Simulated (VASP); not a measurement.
# LaBRh3 (Pm-3m) in VASP: further runs

Runs on LaBRh3. Level: r2SCAN. Tasks: single point.

All numbers are computed with VASP 6.6.1; they aren't measurements. Logs are shortened: lines on timing, memory, paths and dates and some standing lists are left out, and cuts for length are marked.

**1. The cell of the first run**

Symmetry: Pm-3m, No. 221, cubic system. The conventional cell has a = 4.242 Å, b = 4.242 Å, c = 4.242 Å, α = 90.00°, β = 90.00°, γ = 90.00°. Within 3.9 Å of La (site symmetry m-3m) lie 12 Rh at 3.00 Å and 8 B at 3.67 Å. B (site symmetry m-3m) has 6 Rh at 2.12 Å within 2.8 Å. Rh (site symmetry 4/mmm) has 2 B at 2.12 Å within 2.8 Å.

**2. Single point, r2SCAN**

Input file POSCAR:

```
LaBRh3
1.0
    4.2420000000      0.0000000000      0.0000000000
    0.0000000000      4.2420000000      0.0000000000
    0.0000000000      0.0000000000      4.2420000000
La B Rh
1 1 3
Direct
    0.0000000000      0.0000000000      0.0000000000
    0.5000000000      0.5000000000      0.5000000000
    0.0000000000      0.5000000000      0.5000000000
    0.5000000000      0.0000000000      0.5000000000
    0.5000000000      0.5000000000      0.0000000000
```

Input file INCAR.step1:

```
SYSTEM = LaBRh3
PREC = Accurate
ENCUT = 520
ISMEAR = 1
SIGMA = 0.1
LREAL = .FALSE.
LASPH = .TRUE.
NELM = 100
NBANDS = 38
GGA = PE
ALGO = Normal
EDIFF = 1E-4
LWAVE = .TRUE.
LCHARG = .FALSE.
```

Input file INCAR.step2:

```
SYSTEM = LaBRh3
PREC = Accurate
ENCUT = 520
EDIFF = 1E-7
ISMEAR = 1
SIGMA = 0.1
LREAL = .FALSE.
LASPH = .TRUE.
NELM = 100
ALGO = Normal
ISIF = 2
LWAVE = .FALSE.
LCHARG = .TRUE.
METAGGA = R2SCAN
LMIXTAU = .TRUE.
LELF = .TRUE.
LVHAR = .TRUE.
NBANDS = 38
ISTART = 1
```

Input file KPOINTS:

```
Automatic mesh
0
G
  6 6 6
  0 0 0
```

Potentials or basis: VASP PAW PBE potentials, release 64 (La, B, Rh_pv).

Command:

```console
$ cat potpaw_PBE.64/La/POTCAR potpaw_PBE.64/B/POTCAR potpaw_PBE.64/Rh_pv/POTCAR > POTCAR
$ cp INCAR.step1 INCAR
$ mpirun -np 1 vasp_std > vasp.out
$ cp INCAR.step2 INCAR
$ mpirun -np 1 vasp_std > vasp.out
```

OUTCAR:

```text
SYSTEM = LaBRh3
   PREC = Accurate
   ENCUT = 520
   EDIFF = 1E-7
   ISMEAR = 1
   LREAL = .FALSE.
   LASPH = .TRUE.
   NELM = 100
   ISIF = 2
   METAGGA = R2SCAN
   ISTART = 1

 ion  position               nearest neighbor table
   1  0.000  0.000  0.000-   3 3.00   4 3.00   5 3.00   3 3.00   4 3.00   3 3.00   5 3.00   3 3.00
                             4 3.00   5 3.00   4 3.00   5 3.00
   2  0.500  0.500  0.500-   3 2.12   4 2.12   5 2.12   5 2.12   4 2.12   3 2.12
   3  0.000  0.500  0.500-   2 2.12   2 2.12   4 3.00   5 3.00   1 3.00   5 3.00   1 3.00   4 3.00
                             1 3.00   1 3.00   4 3.00   5 3.00   5 3.00   4 3.00
   4  0.500  0.000  0.500-   2 2.12   2 2.12   3 3.00   5 3.00   1 3.00   5 3.00   1 3.00   3 3.00
                             5 3.00   5 3.00   1 3.00   3 3.00   1 3.00   3 3.00
   5  0.500  0.500  0.000-   2 2.12   2 2.12   3 3.00   4 3.00   1 3.00   3 3.00   4 3.00   1 3.00
                             4 3.00   4 3.00   1 3.00   3 3.00   3 3.00   1 3.00

  LATTYP: Found a simple cubic cell.
 ALAT       =     4.2420000000

  Lattice vectors:

 A1 = (   4.2420000000,   0.0000000000,   0.0000000000)
 A2 = (   0.0000000000,   4.2420000000,   0.0000000000)
 A3 = (   0.0000000000,   0.0000000000,   4.2420000000)

Analysis of symmetry for initial positions (statically):
=====================================================================
 Subroutine PRICEL returns:
 Original cell was already a primitive cell.

 Routine SETGRP: Setting up the symmetry group for a
 simple cubic supercell.

 Subroutine GETGRP returns: Found 48 space group operations
 (whereof 48 operations were pure point group operations)
 out of a pool of 48 trial point group operations.

The static configuration has the point symmetry O_h .

Analysis of symmetry for dynamics (positions and initial velocities):
=====================================================================
 Subroutine PRICEL returns:
 Original cell was already a primitive cell.

 Routine SETGRP: Setting up the symmetry group for a
 simple cubic supercell.

 Subroutine GETGRP returns: Found 48 space group operations
 (whereof 48 operations were pure point group operations)
 out of a pool of 48 trial point group operations.

The dynamic configuration has the point symmetry O_h .

 Subroutine INISYM returns: Found 48 space group operations
 (whereof 48 operations are pure point group operations),
 and found     1 'primitive' translations

----------------------------------------------------------------------------------------

                                     Primitive cell

  volume of cell :      76.3329

  direct lattice vectors                    reciprocal lattice vectors
     4.242000000  0.000000000  0.000000000     0.235737860  0.000000000  0.000000000
     0.000000000  4.242000000  0.000000000     0.000000000  0.235737860  0.000000000
     0.000000000  0.000000000  4.242000000     0.000000000  0.000000000  0.235737860

  length of vectors
     4.242000000  4.242000000  4.242000000     0.235737860  0.235737860  0.235737860

  position of ions in fractional coordinates (direct lattice)
     0.000000000  0.000000000  0.000000000
     0.500000000  0.500000000  0.500000000
     0.000000000  0.500000000  0.500000000
     0.500000000  0.000000000  0.500000000
     0.500000000  0.500000000  0.000000000

  ion indices of the primitive-cell ions
   primitive index   ion index
                 1           1
                 2           2
                 3           3
                 4           4
                 5           5

----------------------------------------------------------------------------------------

 KPOINTS: Automatic mesh

Automatic generation of k-mesh.
 Grid dimensions read from file:
 generate k-points for:    6    6    6

 Generating k-lattice:

  Cartesian coordinates                     Fractional coordinates (reciprocal lattice)
     0.039289643  0.000000000  0.000000000     0.166666667  0.000000000  0.000000000
     0.000000000  0.039289643  0.000000000     0.000000000  0.166666667  0.000000000
     0.000000000  0.000000000  0.039289643     0.000000000  0.000000000  0.166666667

  Length of vectors
     0.039289643  0.039289643  0.039289643

  Shift w.r.t. Gamma in fractional coordinates (k-lattice)
     0.000000000  0.000000000  0.000000000

 Subroutine IBZKPT returns following result:
 ===========================================

 Found     20 irreducible k-points:

 Following reciprocal coordinates:
            Coordinates               Weight
  0.000000  0.000000  0.000000      1.000000
  0.166667  0.000000  0.000000      6.000000
  0.333333  0.000000  0.000000      6.000000
  0.500000  0.000000  0.000000      3.000000
  0.166667  0.166667  0.000000     12.000000
  0.333333  0.166667  0.000000     24.000000
[... 12 lines left out ...]
  0.500000  0.500000  0.333333      6.000000
  0.500000  0.500000  0.500000      1.000000
   k-points           NKPTS =     20   k-points in BZ     NKDIM =     20   number of bands    NBANDS=     38
   number of dos      NEDOS =    301   number of ions     NIONS =      5
   total plane-waves  NPLWV =  32768
   dimension x,y,z NGX =    32 NGY =   32 NGZ =   32
   dimension x,y,z NGXF=    64 NGYF=   64 NGZF=   64
   ions per type =               1   1   3
   NGX,Y,Z   is equivalent  to a cutoff of  12.54, 12.54, 12.54 a.u.
   NGXF,Y,Z  is equivalent  to a cutoff of  25.08, 25.08, 25.08 a.u.
 SYSTEM =  LaBRh3
   PREC   = accura    normal or accurate (medium, high low for compatibility)
   ISTART =      1    job   : 0-new  1-cont  2-samecut
   ICHARG =      0    charge: 1-file 2-atom 10-const
   ISPIN  =      1    spin polarized calculation?
   LNONCOLLINEAR =      F non collinear calculations
   LSORBIT =      F    spin-orbit coupling
   LASPH  =      T    aspherical Exc in radial PAW
   ENCUT  =  520.0 eV  38.22 Ry    6.18 a.u.   7.89  7.89  7.89*2*pi/ulx,y,z
   NELM   =    100;   NELMIN=  2; NELMDL=  0     # of ELM steps
   EDIFF  = 0.1E-06   stopping-criterion for ELM
   LREAL  =      F    real-space projection
   EDIFFG = 0.1E-05   stopping-criterion for IOM
   NSW    =      0    number of steps for IOM
   IBRION =     -1    ionic relax: 0-MD 1-quasi-New 2-CG
   NFREE  =      0    steps in history (QN), initial steepest desc. (CG)
   ISIF   =      2    stress and relaxation
   ISYM   =      2    0-nonsym 1-usesym 2-fastsym
   POTIM  = 0.5000    time-step for ionic-motion
   TEBEG  =    0.0;   TEEND  =   0.0 temperature during run
   PSTRESS=    0.0 pullay stress
   NELECT =      59.0000    total number of electrons
   NUPDOWN=      -1.0000    fix difference up-down
   EMIN   =  10.00;   EMAX   =-10.00  energy-range for DOS
   EFERMI =   0.00;   METHOD = LEGACY
   ISMEAR =     1;   SIGMA  =   0.10  broadening in eV -4-tet -1-fermi 0-gaus
   EFERMI_NEDOS =   21; number of points for ismear=-14 and -15
   IALGO  =     38    algorithm
   IMIX   =      4    mixing-type and parameters
     AMIX     =   0.40;   BMIX     =  1.00
     AMIX_MAG =   1.60;   BMIX_MAG =  1.00
  volume/ion in A,a.u.               =      15.27       103.02
  Fermi-wavevector in a.u.,A,eV,Ry     =   1.502409  2.839141 30.711516  2.257233
  Thomas-Fermi vector in A             =   2.613653
   LORBIT       =      0    0 simple, 1 ext, 2 COOP (PROOUT), +10 PAW based schemes
   METAGGA = R2SCAN    functional components
   LHFCALC =     F    Hartree Fock is set to
   AEXX    =    0.0000 exact exchange contribution
   IVDW    =     0    specifies the selected vdW correction
   LEPSILON=     F    determine dielectric tensor
   LRPA    =     F    only Hartree local field effects (RPA)
 non-spin polarized calculation
 Methfessel and Paxton  Order N= 1 SIGMA  =   0.10
  energy-cutoff  :      520.00
  volume of cell :       76.33
 maximum number of plane-waves:      2103
 NGX is ok and might be reduce to    32
   NGX = 15   NGY = 15   NGZ = 15

 number of electron      58.9999956 magnetization

 Free energy of the ion-electron system (eV)
  ---------------------------------------------------
  ext. energy  EPLUGINS =         0.00000000
  ---------------------------------------------------
  free energy    TOTEN  =      -113.18805169 eV

  energy without entropy =     -113.18783521  energy(sigma->0) =     -113.18797953

 E-fermi :  10.3258     XC(G=0): -13.5631

 val. band max:       10.3186164104   @ k =   0.1667   0.0000   0.0000
 cond. band min:      10.3413153008   @ k =   0.5000   0.3333   0.3333
 fundamental gap:      0.0226988904
 Fermi energy:        10.3257828320

 k-point     1 :       0.0000    0.0000    0.0000
  band No.  band energies     occupation
      1     -37.3159      2.00000
      2     -37.3159      2.00000
      3     -37.3159      2.00000
      4     -36.8769      2.00000
      5     -36.8769      2.00000
      6     -36.8769      2.00000
[... 30 lines left out ...]
     37      14.3394      0.00000
     38      14.3394      0.00000

 k-point     2 :       0.1667    0.0000    0.0000
  band No.  band energies     occupation
      1     -37.3133      2.00000
      2     -37.3133      2.00000
      3     -37.3108      2.00000
      4     -36.8829      2.00000
      5     -36.8779      2.00000
      6     -36.8779      2.00000
[... 30 lines left out ...]
     37      14.3769      0.00000
     38      14.4680      0.00000

 k-point     3 :       0.3333    0.0000    0.0000
  band No.  band energies     occupation
      1     -37.3080      2.00000
      2     -37.3080      2.00000
      3     -37.3003      2.00000
      4     -36.8954      2.00000
      5     -36.8817      2.00000
      6     -36.8817      2.00000
[... 30 lines left out ...]
     37      14.4831      0.00000
     38      14.5203      0.00000

 k-point     4 :       0.5000    0.0000    0.0000
  band No.  band energies     occupation
      1     -37.3054      2.00000
      2     -37.3054      2.00000
      3     -37.2948      2.00000
      4     -36.9019      2.00000
      5     -36.8840      2.00000
      6     -36.8840      2.00000
[... 30 lines left out ...]
     37      14.5319      0.00000
     38      14.5491      0.00000
[... 539 lines left out ...]
      4     -36.9553      2.00000
      5     -36.9512      2.00000
      6     -36.9429      2.00000
[... 30 lines left out ...]
     37      14.3945      0.00000
     38      14.4357      0.00000

 k-point    19 :       0.5000    0.5000    0.3333
  band No.  band energies     occupation
      1     -37.4514      2.00000
      2     -37.2228      2.00000
      3     -37.2072      2.00000
      4     -36.9638      2.00000
      5     -36.9529      2.00000
      6     -36.9529      2.00000
[... 30 lines left out ...]
     37      14.3649      0.00000
     38      14.3743      0.00000

 k-point    20 :       0.5000    0.5000    0.5000
  band No.  band energies     occupation
      1     -37.4664      2.00000
      2     -37.2072      2.00000
      3     -37.2072      2.00000
      4     -36.9635      2.00000
      5     -36.9635      2.00000
      6     -36.9635      2.00000
[... 30 lines left out ...]
     37      14.3659      0.00000
     38      14.3659      0.00000

------------------------ aborting loop because EDIFF is reached ----------------------------------------

  FORCE on cell =-STRESS in cart. coord.  units (eV):
  Direction    XX          YY          ZZ          XY          YZ          ZX
  --------------------------------------------------------------------------------------
  -------------------------------------------------------------------------------------
  Total        1.0790804      1.0790804      1.0790804     -0.0000000      0.0000000      0.0000000
  in kB       22.6491764     22.6491764     22.6491764     -0.0000000      0.0000000      0.0000000
  external PRESSURE =      22.6491764 kB  Pullay stress =       0.0000000 kB

 VOLUME and BASIS-vectors are now :
 -----------------------------------------------------------------------------
  energy-cutoff  :      520.00
  volume of cell :       76.33
      direct lattice vectors                 reciprocal lattice vectors
     4.242000000  0.000000000  0.000000000     0.235737860  0.000000000  0.000000000
     0.000000000  4.242000000  0.000000000     0.000000000  0.235737860  0.000000000
     0.000000000  0.000000000  4.242000000     0.000000000  0.000000000  0.235737860

 POSITION                                       TOTAL-FORCE (eV/Angst)
 -----------------------------------------------------------------------------------
      0.00000      0.00000      0.00000         0.000000      0.000000      0.000000
      2.12100      2.12100      2.12100         0.000000      0.000000      0.000000
      0.00000      2.12100      2.12100         0.000000      0.000000      0.000000
      2.12100      0.00000      2.12100         0.000000      0.000000      0.000000
      2.12100      2.12100      0.00000         0.000000      0.000000      0.000000
 -----------------------------------------------------------------------------------
    total drift:                                0.000000     -0.000000     -0.000000

  FREE ENERGIE OF THE ION-ELECTRON SYSTEM (eV)
  ---------------------------------------------------
  free  energy   TOTEN  =      -113.1880516857 eV

  energy  without entropy=     -113.1878352106  energy(sigma->0) =     -113.18797953
```

Run time: 6 min. Hardware: 1 thread of Intel Xeon 8259CL, shared host; peak memory 0.2 GiB.

Results:

```yaml
Free_energy: -113.1881 eV
Pressure: 2.3 GPa
Band_gap_on_the_k_mesh: zero (an odd number of electrons rules out a gap without spin polarisation)
```

Caveat: the PAW data sets were made with another functional, which shifts forces and pressure a little; spin-orbit coupling is left out, which moves the levels of the heavy elements.

**3. Single point, r2SCAN**

This run uses another cell than the first one, of 15.44 Å³/atom.

POSCAR, as its differences from that of step 2:

```diff
@@ -2,5 +2,5 @@
 1.0
-    4.2420000000      0.0000000000      0.0000000000
-    0.0000000000      4.2420000000      0.0000000000
-    0.0000000000      0.0000000000      4.2420000000
+    4.2580539208      0.0000000000      0.0000000000
+    0.0000000000      4.2580539208      0.0000000000
+    0.0000000000      0.0000000000      4.2580539208
 La B Rh
```

Input file INCAR.step1:

```
ALGO = Normal
EDIFF = 1E-4
ENCUT = 520
GGA = PE
ISMEAR = 1
LASPH = True
LCHARG = False
LREAL = False
LWAVE = True
NBANDS = 38
NELM = 80
PREC = Accurate
SIGMA = 0.1
```

Input file INCAR.step2:

```
ALGO = Normal
EDIFF = 1E-7
ENCUT = 520
ISIF = 2
ISMEAR = 1
ISTART = 1
LASPH = True
LCHARG = False
LMIXTAU = True
LREAL = False
LWAVE = False
METAGGA = R2SCAN
NBANDS = 38
NELM = 80
PREC = Accurate
SIGMA = 0.1
```

Input file KPOINTS:

```
k-points
0
Gamma
  6 6 6
```

Potentials or basis: VASP PAW PBE potentials, release 64 (La, B, Rh_pv).

Command:

```console
$ cat potpaw_PBE.64/La/POTCAR potpaw_PBE.64/B/POTCAR potpaw_PBE.64/Rh_pv/POTCAR > POTCAR
$ cp INCAR.step1 INCAR
$ mpirun -np 1 vasp_std > vasp.out
$ cp INCAR.step2 INCAR
$ mpirun -np 1 vasp_std > vasp.out
```

Wall time 5.8 min (1 thread of Intel Xeon 8259CL, shared host); peak memory 0.2 GiB.

It converged, with:

- Free energy: -113.1951 eV
- Pressure: 0.2 GPa
- Band gap on the k mesh: zero (an odd number of electrons rules out a gap without spin polarisation)

Levels at points of the mesh, in eV from the Fermi level:
```
           k point  band 25  band 26  band 27  band 28  band 29  band 30  band 31  band 32  band 33  band 34
(0.00, 0.00, 0.00)    -1.29    -0.52    -0.52    -0.52     0.20     0.30     0.30     0.30     3.71     3.71
(0.50, 0.00, 0.00)    -1.52    -1.18    -1.18    -1.06    -0.79     0.30     1.88     1.88     3.45     3.70
(0.50, 0.50, 0.00)    -1.65    -1.65    -1.44    -1.19    -1.06    -0.26     1.76     1.76     3.53     3.53
(0.50, 0.50, 0.50)    -1.40    -1.40     0.10     0.10     0.10     2.21     2.21     2.21     2.95     2.95
```

Caveat: the PAW data sets were made with another functional, which shifts forces and pressure a little; spin-orbit coupling is left out, which moves the levels of the heavy elements.

The gap in the log of VASP goes by the Fermi energy; the results here count the filled bands.